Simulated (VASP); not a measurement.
**SbPb: equation of state with PBE**

Crystal: SbPb.

```xyz
2
Lattice="2.0758 -2.6803 0.0000 2.0758 2.6803 0.0000 0.0000 0.0000 5.4535" Properties=species:S:1:pos:R:3 pbc="T T T"
Pb    0.0000    0.0000    0.0000
Sb    2.0758    0.0000    2.7267
```

The cell comes from a database or a generator and needn't be the stable form of this composition.

| Quantity | Value |
| --- | --- |
| Program | VASP 6.6.1 |
| Task | equation of state |
| Functional | PBE |
| Potentials or basis | VASP PAW PBE potentials, release 64 (Pb_d, Sb) |
| Cutoff | 520 eV |
| k mesh | 8 × 8 × 5 |
| Occupations | fermi-dirac, width 0.05 eV |
| Spin | no spin polarisation |

```yaml
Equilibrium_volume: 29.86 Å³/atom
Bulk_modulus_at_fixed_shape_and_positions: 48 GPa
Pressure_derivative_of_the_bulk_modulus: 4.8
```

Energy against volume, from the lowest point:
```tsv
volume (Å³/atom)	energy (meV/atom)
28.522	9.72
29.129	2.74
29.736	0.00
30.342	1.02
30.949	5.39
31.556	12.73
32.163	22.73
```

All runs of the series together: 3.8 min on 1 thread of Intel(R) Xeon(R) 6975P-C (Granite Rapids), with other jobs on the host.

Caveat: the cell was scaled at fixed shape and fractional positions, which overstates the stiffness of a crystal with free parameters, most of all of layers and chains. The run has no spin-orbit coupling, so splittings on Pb, Sb are missing.
